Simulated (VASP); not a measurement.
**VASP 6.6.1 run: H4BrN**

INCAR

```
GGA = QQ
IBRION = -1
ISMEAR = -1
LREAL = .FALSE.
NSW = 0
EDIFF = 1E-7
LCHARG = .FALSE.
ENCUT = 520
LASPH = .TRUE.
NELM = 64
PREC = Accurate
SIGMA = 0.02
ISIF = 2
NBANDS = 17
LWAVE = .FALSE.
```

KPOINTS

```
KPOINTS created by Atomic Simulation Environment
0
Gamma
6 6 6
0 0 0
```

POSCAR

```
H  Br N
 1.0000000000000000
     3.9857548147381623    0.0000000000000000    0.0000000000000000
     0.0000000000000000    3.9857548147381623    0.0000000000000000
     0.0000000000000000    0.0000000000000000    3.9857548147381623
 H   Br  N
   4   1   1
Cartesian
  0.5961385885066229  0.5961385885066229  0.5961385885066229
  0.5961385885066229  3.3896162262315395  3.3896162262315395
  3.3896162262315395  3.3896162262315395  0.5961385885066229
  3.3896162262315395  0.5961385885066229  3.3896162262315395
  1.9928774073690811  1.9928774073690811  1.9928774073690811
 -0.0000000000000000 -0.0000000000000000  0.0000000000000000
```

The recommended PBE PAW datasets give the neutral cell 16 valence electrons.

Command

```
mpirun -np 1 vasp_std
```

Standard output (part)

```
POSCAR found type information on POSCAR H BrN
 POSCAR found :  3 types and       6 ions
|     EEEEEEE  RRRRRR   RRRRRR   OOOOOOO  RRRRRR      ###     ###     ###     |
|     E        R     R  R     R  O     O  R     R     ###     ###     ###     |
|     E        R     R  R     R  O     O  R     R     ###     ###     ###     |
|     EEEEE    RRRRRR   RRRRRR   O     O  RRRRRR       #       #       #      |
|     E        R    R   R    R   O     O  R    R      ###     ###     ###     |
|     EEEEEEE  R     R  R     R  OOOOOOO  R     R     ###     ###     ###     |
|     Error: One of the selected functionals does not exist.                  |
|       ---->  I REFUSE TO CONTINUE WITH THIS SICK JOB ... BYE!!! <----       |
```

VASP stopped before the first electronic step.

Q: Why shouldn't this run be trusted?

A: Unknown functional word. VASP stopped before the first electronic step.

Timing: the VASP run behind this (6 atoms in its input) lasted 0.7 s of wall time on one MPI rank of Intel Xeon Platinum 8488C. The host was shared with other jobs.
